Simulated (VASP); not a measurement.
# CuSnF6 (P-1) in VASP: single point with PBEsol+U

Aim: the single point of CuSnF6 with PBEsol+U.

Program: VASP 6.6.1. These are calculated values, not measurements. Logs are shortened: lines on timing, memory, paths and dates and some standing lists are left out, and cuts for length are marked.

### 1 The cell of the first run

The typed cell holds 8 atoms: a = 5.105 Å, b = 5.169 Å, c = 5.435 Å, α = 62.46°, β = 89.83°, γ = 61.62°.

### 2 Single point, PBEsol+U

File INCAR:

```
SYSTEM = CuSnF6
PREC     = Accurate       ! precision mode
ENCUT    = 520            ! plane-wave cutoff, eV
EDIFF    = 1E-7           ! SCF threshold, eV
ISMEAR   = 0              ! smearing method
SIGMA    = 0.05           ! smearing width, eV
LREAL    = .FALSE.        ! projectors in reciprocal space
LASPH    = .TRUE.         ! aspherical terms in the spheres
NELM     = 150            ! most SCF steps
ALGO     = Normal         ! electronic algorithm
ISIF     = 2              ! what is computed and relaxed
LWAVE    = .FALSE.        ! write WAVECAR
LCHARG   = .TRUE.         ! write CHGCAR
LMAXMIX  = 4              ! l up to which the mixer works
LDAU     = .TRUE.         ! DFT+U
LDAUTYPE = 2            
LDAUL    = 2 -1 -1        ! shell
LDAUU    = 4 0 0          ! U, eV
LDAUJ    = 0 0 0        
LDAUPRINT= 1            
GGA      = PS             ! functional
LELF     = .TRUE.         ! ELF
LVHAR    = .TRUE.       
NBANDS   = 44             ! bands
```

File KPOINTS:

```
regular mesh
0
G
  5 5 4
  0 0 0
```

File POSCAR:

```
CuSnF6
1.0
    5.1050003300      0.0000000000      0.0000000000
    2.4568052200      4.5482191900      0.0000000000
    0.0160058800      2.8470902100      4.6294358800
Cu Sn F
1 1 6
Direct
    0.0000000000      0.0000000000      0.0000000000
    0.5000000000      0.0000000000      0.5000000000
    0.2470000000      0.1230000000      0.7480000000
    0.7530000000      0.8770000000      0.2520000000
    0.6100000000      0.5290000000      0.7370000000
    0.3900000000      0.4710000000      0.2630000000
    0.1330000000      0.1140000000      0.2500000000
    0.8670000000      0.8860000000      0.7500000000
```

Potentials or basis: VASP PAW PBE potentials, release 64 (Cu, Sn_d, F).

On the command line:

```console
cat potpaw_PBE.64/Cu/POTCAR potpaw_PBE.64/Sn_d/POTCAR potpaw_PBE.64/F/POTCAR > POTCAR
mpirun -np 1 vasp_std > vasp.out
```

OUTCAR:

```text
SYSTEM = CuSnF6
   PREC = Accurate
   ENCUT = 520
   EDIFF = 1E-7
   ISMEAR = 0
   LREAL = .FALSE.
   LASPH = .TRUE.
   NELM = 150
   ISIF = 2
   GGA = PS

 ion  position               nearest neighbor table
   1  0.000  0.000  0.000-   7 1.94   8 1.94   3 1.95   4 1.95   5 2.17   6 2.17
   2  0.500  0.000  0.500-   5 1.93   6 1.93   3 1.97   4 1.97   7 1.98   8 1.98
   3  0.247  0.123  0.748-   1 1.95   2 1.97
   4  0.753  0.877  0.252-   1 1.95   2 1.97
   5  0.610  0.529  0.737-   2 1.93   1 2.17
   6  0.390  0.471  0.263-   2 1.93   1 2.17
   7  0.133  0.114  0.250-   1 1.94   2 1.98
   8  0.867  0.886  0.750-   1 1.94   2 1.98

  LATTYP: Found a triclinic cell.
 ALAT       =     5.1693509930
 B/A-ratio  =     2.9779414418
 C/A-ratio  =     1.0181174176
 COS(alpha) =     0.0006039094
 COS(beta)  =     0.5212095832
 COS(gamma) =     0.8142376785

  Lattice vectors:

 A1 = (  -2.4568052200,  -4.5482191900,   0.0000000000)
 A2 = ( -12.6828117600,  -7.3953094000,  -4.6294358800)
 A3 = (   2.6481951100,  -4.5482191900,   0.0000000000)

Analysis of symmetry for initial positions (statically):
=====================================================================
 Subroutine PRICEL returns:
 Original cell was already a primitive cell.

 Routine SETGRP: Setting up the symmetry group for a
 triclinic supercell.

 Subroutine GETGRP returns: Found  2 space group operations
 (whereof  2 operations were pure point group operations)
 out of a pool of  2 trial point group operations.

The static configuration has the point symmetry S_2 .

Analysis of symmetry for dynamics (positions and initial velocities):
=====================================================================
 Subroutine PRICEL returns:
 Original cell was already a primitive cell.

 Routine SETGRP: Setting up the symmetry group for a
 triclinic supercell.

 Subroutine GETGRP returns: Found  2 space group operations
 (whereof  2 operations were pure point group operations)
 out of a pool of  2 trial point group operations.

The dynamic configuration has the point symmetry S_2 .

 Subroutine INISYM returns: Found  2 space group operations
 (whereof  2 operations are pure point group operations),
 and found     1 'primitive' translations

----------------------------------------------------------------------------------------

                                     Primitive cell

  volume of cell :     107.4893

  direct lattice vectors                    reciprocal lattice vectors
     5.105000330  0.000000000  0.000000000     0.195886373 -0.105811669  0.064396622
     2.456805220  4.548219190  0.000000000     0.000000000  0.219866273 -0.135217147
     0.016005880  2.847090210  4.629435880     0.000000000  0.000000000  0.216009040

  length of vectors
     5.105000330  5.169350993  5.434874002     0.231763900  0.258117908  0.216009040

  position of ions in fractional coordinates (direct lattice)
     0.000000000  0.000000000  0.000000000
     0.500000000  0.000000000  0.500000000
     0.247000000  0.123000000  0.748000000
     0.753000000  0.877000000  0.252000000
     0.610000000  0.529000000  0.737000000
     0.390000000  0.471000000  0.263000000
     0.133000000  0.114000000  0.250000000
     0.867000000  0.886000000  0.750000000

  ion indices of the primitive-cell ions
   primitive index   ion index
                 1           1
                 2           2
                 3           3
                 4           4
                 5           5
                 6           6
                 7           7
                 8           8

[... 65 lines left out ...]
   ISPIN  =      1    spin polarized calculation?
   LNONCOLLINEAR =      F non collinear calculations
   LSORBIT =      F    spin-orbit coupling
   LASPH  =      T    aspherical Exc in radial PAW
   ENCUT  =  520.0 eV  38.22 Ry    6.18 a.u.   9.49  9.61 10.11*2*pi/ulx,y,z
   NELM   =    150;   NELMIN=  2; NELMDL= -5     # of ELM steps
   EDIFF  = 0.1E-06   stopping-criterion for ELM
   LREAL  =      F    real-space projection
   EDIFFG = 0.1E-05   stopping-criterion for IOM
   NSW    =      0    number of steps for IOM
   IBRION =     -1    ionic relax: 0-MD 1-quasi-New 2-CG
   NFREE  =      0    steps in history (QN), initial steepest desc. (CG)
   ISIF   =      2    stress and relaxation
   ISYM   =      2    0-nonsym 1-usesym 2-fastsym
   POTIM  = 0.5000    time-step for ionic-motion
   TEBEG  =    0.0;   TEEND  =   0.0 temperature during run
   PSTRESS=    0.0 pullay stress
   NELECT =      67.0000    total number of electrons
   NUPDOWN=      -1.0000    fix difference up-down
   EMIN   =  10.00;   EMAX   =-10.00  energy-range for DOS
   EFERMI =   0.00;   METHOD = LEGACY
   ISMEAR =     0;   SIGMA  =   0.05  broadening in eV -4-tet -1-fermi 0-gaus
   EFERMI_NEDOS =   21; number of points for ismear=-14 and -15
   IALGO  =     38    algorithm
   IMIX   =      4    mixing-type and parameters
     AMIX     =   0.40;   BMIX     =  1.00
     AMIX_MAG =   1.60;   BMIX_MAG =  1.00
  volume/ion in A,a.u.               =      13.44        90.67
  Fermi-wavevector in a.u.,A,eV,Ry     =   1.398443  2.642674 26.608126  1.955642
  Thomas-Fermi vector in A             =   2.521600
   LORBIT       =      0    0 simple, 1 ext, 2 COOP (PROOUT), +10 PAW based schemes
 LDA+U is selected, type is set to LDAUTYPE =  2
   angular momentum for each species LDAUL =     2   -1   -1
   U (eV)           for each species LDAUU =   4.0  0.0  0.0
   J (eV)           for each species LDAUJ =   0.0  0.0  0.0
   GGA     = PS    functional components
   LHFCALC =     F    Hartree Fock is set to
   AEXX    =    0.0000 exact exchange contribution
   IVDW    =     0    specifies the selected vdW correction
   LEPSILON=     F    determine dielectric tensor
   LRPA    =     F    only Hartree local field effects (RPA)
 non-spin polarized calculation
 Gauss-broadening in eV      SIGMA  =   0.05
  energy-cutoff  :      520.00
  volume of cell :      107.49
 maximum number of plane-waves:      2913
 NGX is ok and might be reduce to    40
   NGX = 19   NGY = 19   NGZ = 21

atom =   1  type =  1  l = 2

 onsite density matrix

spin component  1

  0.9267 -0.0369 -0.0026 -0.0954  0.0467
 -0.0369  0.9513  0.0002 -0.0794  0.0398
 -0.0026  0.0002  0.9764 -0.0032  0.0002
 -0.0954 -0.0794 -0.0032  0.7939  0.0823
  0.0467  0.0398  0.0002  0.0823  0.9393

spin component  2

  0.9267 -0.0369 -0.0026 -0.0954  0.0467
 -0.0369  0.9513  0.0002 -0.0794  0.0398
 -0.0026  0.0002  0.9764 -0.0032  0.0002
 -0.0954 -0.0794 -0.0032  0.7939  0.0823
  0.0467  0.0398  0.0002  0.0823  0.9393

 occupancies and eigenvectors

  o =  0.6726  v = -0.4046 -0.3258 -0.0116 -0.7754  0.3589  0.0000  0.0000  0.0000  0.0000  0.0000      0.0000  0.0000  0.0000  0.0000  0.0000  0.0000  0.0000  0.0000  0.0000  0.0000
  o =  0.6726  v =  0.0000  0.0000  0.0000  0.0000  0.0000 -0.4046 -0.3258 -0.0116 -0.7754  0.3589      0.0000  0.0000  0.0000  0.0000  0.0000  0.0000  0.0000  0.0000  0.0000  0.0000
  o =  0.9738  v = -0.7381  0.2415 -0.2426  0.4549  0.3621  0.0000  0.0000  0.0000  0.0000  0.0000      0.0000  0.0000  0.0000  0.0000  0.0000  0.0000  0.0000  0.0000  0.0000  0.0000
  o =  0.9738  v =  0.0000  0.0000  0.0000  0.0000  0.0000 -0.7381  0.2415 -0.2426  0.4549  0.3621      0.0000  0.0000  0.0000  0.0000  0.0000  0.0000  0.0000  0.0000  0.0000  0.0000
  o =  0.9743  v =  0.0000  0.0000  0.0000  0.0000  0.0000 -0.1558  0.3295 -0.6562 -0.3159 -0.5802      0.0000  0.0000  0.0000  0.0000  0.0000  0.0000  0.0000  0.0000  0.0000  0.0000
  o =  0.9743  v = -0.1558  0.3295 -0.6562 -0.3159 -0.5802  0.0000  0.0000  0.0000  0.0000  0.0000      0.0000  0.0000  0.0000  0.0000  0.0000  0.0000  0.0000  0.0000  0.0000  0.0000
  o =  0.9784  v = -0.4127  0.3496  0.7139 -0.1379 -0.4229  0.0000  0.0000  0.0000  0.0000  0.0000      0.0000  0.0000  0.0000  0.0000  0.0000  0.0000  0.0000  0.0000  0.0000  0.0000
  o =  0.9784  v =  0.0000  0.0000  0.0000  0.0000  0.0000 -0.4127  0.3496  0.7139 -0.1379 -0.4229      0.0000  0.0000  0.0000  0.0000  0.0000  0.0000  0.0000  0.0000  0.0000  0.0000
  o =  0.9884  v =  0.0000  0.0000  0.0000  0.0000  0.0000  0.3112  0.7776  0.0277 -0.2702  0.4739      0.0000  0.0000  0.0000  0.0000  0.0000  0.0000  0.0000  0.0000  0.0000  0.0000
  o =  0.9884  v =  0.3112  0.7776  0.0277 -0.2702  0.4739  0.0000  0.0000  0.0000  0.0000  0.0000      0.0000  0.0000  0.0000  0.0000  0.0000  0.0000  0.0000  0.0000  0.0000  0.0000

 number of electron      67.0000013 magnetization

 Free energy of the ion-electron system (eV)
  ---------------------------------------------------
  ext. energy  EPLUGINS =         0.00000000
  ---------------------------------------------------
  free energy    TOTEN  =       -35.17755807 eV

  energy without entropy =      -35.16585602  energy(sigma->0) =      -35.17170704

 E-fermi :   0.2477     XC(G=0):  -9.5959

 val. band max:        0.2289725728   @ k =  -0.4000  -0.2000   0.2500
 cond. band min:       0.2541739930   @ k =  -0.2000  -0.4000   0.2500
 fundamental gap:      0.0252014201
 Fermi energy:         0.2477225525

 k-point     1 :       0.0000    0.0000    0.0000
  band No.  band energies     occupation
      1     -22.5749      2.00000
      2     -22.5152      2.00000
      3     -22.2517      2.00000
      4     -21.7692      2.00000
      5     -21.7322      2.00000
      6     -21.1534      2.00000
[... 1117 lines left out ...]
     43      13.7677      0.00000
     44      14.3371      0.00000

 [... further k-points ...]

------------------------ aborting loop because EDIFF is reached ----------------------------------------

  FORCE on cell =-STRESS in cart. coord.  units (eV):
  Direction    XX          YY          ZZ          XY          YZ          ZX
  --------------------------------------------------------------------------------------
  -------------------------------------------------------------------------------------
  Total        1.3466692      2.1369057      1.4804052     -0.3902250     -0.5636152     -0.0020002
  in kB       20.0727218     31.8515597     22.0661188     -5.8164829     -8.4009431     -0.0298140
  external PRESSURE =      24.6634668 kB  Pullay stress =       0.0000000 kB

 VOLUME and BASIS-vectors are now :
 -----------------------------------------------------------------------------
  energy-cutoff  :      520.00
  volume of cell :      107.49
      direct lattice vectors                 reciprocal lattice vectors
     5.105000330  0.000000000  0.000000000     0.195886373 -0.105811669  0.064396622
     2.456805220  4.548219190  0.000000000     0.000000000  0.219866273 -0.135217147
     0.016005880  2.847090210  4.629435880     0.000000000  0.000000000  0.216009040

 POSITION                                       TOTAL-FORCE (eV/Angst)
 -----------------------------------------------------------------------------------
      0.00000      0.00000      0.00000         0.000000     -0.000000      0.000000
      2.56050      1.42355      2.31472         0.000000      0.000000      0.000000
      1.57509      2.68905      3.46282        -0.558115      0.478220      0.537711
      6.00272      4.70625      1.16662         0.558115     -0.478220     -0.537711
      4.42550      4.50431      3.41189        -0.194417     -0.544692      0.383173
      3.15231      2.89100      1.21754         0.194417      0.544692     -0.383173
      0.96304      1.23027      1.15736        -0.587125     -0.221325     -0.512577
      6.61477      6.16504      3.47208         0.587125      0.221325      0.512577
 -----------------------------------------------------------------------------------
    total drift:                               -0.000000     -0.000000     -0.000000

  FREE ENERGIE OF THE ION-ELECTRON SYSTEM (eV)
  ---------------------------------------------------
  free  energy   TOTEN  =       -35.1775580664 eV

  energy  without entropy=      -35.1658560165  energy(sigma->0) =      -35.17170704
```

Run time: 2.2 min. Hardware: 1 thread of AMD EPYC 9R45 (Zen 5), shared host; peak memory 0.34 GiB.

Results:

- Free energy: -35.1776 eV
- Pressure: 2.5 GPa
- Largest force: 0.911 eV/Å
- Band gap on the k mesh: zero (an odd number of electrons rules out a gap without spin polarisation)

Forces on the atoms (eV/Å):
```
Cu   0.000  0.000  0.000
Sn   0.000  0.000  0.000
F   -0.558  0.478  0.538
F    0.558 -0.478 -0.538
F   -0.194 -0.545  0.383
F    0.194  0.545 -0.383
F   -0.587 -0.221 -0.513
F    0.587  0.221  0.513
```

Eigenvalues of the final occupation matrices:
```csv
site,spin,trace,eigenvalues
site 1 d,1,4.59,0.67 0.97 0.97 0.98 0.99
site 1 d,2,4.59,0.67 0.97 0.97 0.98 0.99
```

Caveat: the PAW data sets were made with another functional, which shifts forces and pressure a little; spin-orbit coupling is left out, which moves the levels of the heavy elements; an odd number of electrons without spin polarisation forces a metal; a magnetic or distorted state may lie lower; U without spin polarisation on a metal has little footing.

The gap in the log of VASP goes by the Fermi energy; the results here count the filled bands.